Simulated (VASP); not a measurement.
# Li7Ge4O12 (a cell with a defect): single point with PBE

Li7Ge4O12 (a cell with a defect):

```
CELL_PARAMETERS angstrom
0.00000 10.85413 0.00000
4.76960 -2.71353 0.00000
0.00000 0.00000 -4.79534
ATOMIC_POSITIONS crystal
Ge 0.08873 0.98800 0.49189
Ge 0.41484 0.02509 0.00122
Ge 0.59375 0.00854 0.49753
Ge 0.90241 0.97888 0.99735
O 0.06635 0.00789 0.12072
O 0.43558 0.01738 0.62339
O 0.23074 0.30541 0.59819
O 0.27333 0.71441 0.11250
O 0.08922 0.68181 0.57693
O 0.41817 0.32927 0.10095
O 0.57406 0.01502 0.11942
O 0.92607 0.97770 0.62034
O 0.74446 0.31477 0.59113
O 0.75230 0.67292 0.09322
O 0.58186 0.69434 0.59261
O 0.90705 0.28678 0.09546
Li 0.20022 0.37117 0.96830
Li 0.25203 0.66237 0.49553
Li 0.41173 0.35840 0.49781
Li 0.76217 0.35098 0.98904
Li 0.73845 0.64354 0.49212
Li 0.57882 0.66072 0.99179
Li 0.92336 0.34455 0.49137
```

| Property | Result |
| --- | --- |
| Program | VASP 6.6.1 |
| Task | single point |
| Functional | PBE |
| Potentials or basis | VASP PAW PBE potentials, release 64 (Ge_d, O, Li_sv) |
| Cutoff | 520 eV |
| k mesh | 2 × 3 × 3 |
| Occupations | methfessel-paxton, width 0.15 eV |
| Spin | no spin polarisation |
| Dipole correction | no |
| Further INCAR settings | LREAL = Auto; ALGO = Normal; EDIFF = 1e-06; NBANDS = 92 |

- Largest force: 0.625 eV/Å
- Band gap on the k mesh: none (metal or under the smearing width)

Forces in eV/Å, atoms in the order of the input:
```
Ge  -0.002  0.038 -0.006
Ge  -0.028 -0.092 -0.021
Ge   0.024  0.003  0.008
Ge   0.064 -0.041 -0.002
O    0.026 -0.032  0.009
O   -0.001 -0.013  0.013
O   -0.024  0.013  0.074
O    0.075 -0.018  0.028
O    0.031 -0.070  0.025
O   -0.024 -0.069  0.067
O    0.009 -0.028  0.004
O    0.026 -0.023  0.005
O   -0.028 -0.049 -0.005
O    0.039  0.001  0.015
O    0.026 -0.019  0.000
O   -0.054 -0.073 -0.037
Li  -0.190  0.581 -0.129
Li  -0.012 -0.041 -0.032
Li  -0.008  0.026  0.016
Li   0.009 -0.072  0.002
Li   0.029  0.004 -0.004
Li   0.023 -0.007 -0.006
Li  -0.008 -0.019 -0.024
```

Levels at points of the mesh, in eV from the Fermi level:
```csv
k point,band 70,band 71,band 72,band 73,band 74,band 75,band 76,band 77,band 78,band 79
"(0.00, 0.00, 0.00)",-0.39,-0.34,-0.26,-0.16,-0.10,-0.02,3.79,5.07,6.46,6.82
"(0.50, 0.00, 0.00)",-0.45,-0.37,-0.26,-0.19,-0.15,-0.07,4.30,4.47,6.75,6.85
```

Wall time 11 min on 1 thread of Intel(R) Xeon(R) Platinum 8259CL CPU @ 2.50GHz (Skylake/Cascade Lake), on a shared host, peak memory 0.43 GiB.

Caveat: the k mesh is coarse (spacing up to 0.44 Å⁻¹), so the values aren't converged; an odd number of electrons without spin polarisation forces a metal; a magnetic or distorted state may lie lower.
